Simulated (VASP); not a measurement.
A run of VASP 6.6.1:

Contents of INCAR:

```
SYSTEM = TaRu
  PREC = Accurate
  ENCUT = 520
  EDIFF = 1E-6
  ISMEAR = 0
  SIGMA = 0.1
  LREAL = .False.
  LASPH = .True.
  NELM = 150
  ALGO = Normal
  ISIF = 2
  LWAVE = .False.
  LCHARG = .False.
  MAGMOM = 0 0 0 0 0 0
  LORBIT = 11
  LSORBIT = .True.
  GGA_COMPAT = .False.
  LORBMOM = .True.
  LMAXMIX = 4
  GGA = PE
  NBANDS = 37
```

File KPOINTS:

```
Automatic mesh
0
Gamma
  14 14 14
  0 0 0
```

File POSCAR:

```
TaRu
1.0
    3.1736664302      0.0000000000      0.0000000000
    0.0000000000      3.1736664302      0.0000000000
    0.0000000000      0.0000000000      3.1736664302
Ta Ru
1 1
Direct
    0.5000000000      0.5000000000      0.5000000000
    0.0000000000      0.0000000000      0.0000000000
```

Potentials or basis: VASP PAW PBE potentials, release 64 (Ta_pv, Ru_pv).

Run with:

```bash
$ cat potpaw_PBE.64/Ta_pv/POTCAR potpaw_PBE.64/Ru_pv/POTCAR > POTCAR
$ mpirun -np 1 vasp_ncl > vasp.out
```

Hardware: 1 thread of Intel(R) Xeon(R) 6975P-C (Granite Rapids) (shared host).

Q: How long does it take, and how much memory?

A: It took 77 s on 1 thread of Intel(R) Xeon(R) 6975P-C (Granite Rapids), with other jobs on the host, peak memory 0.34 GiB. Counts: scf iterations 13, k points 120.
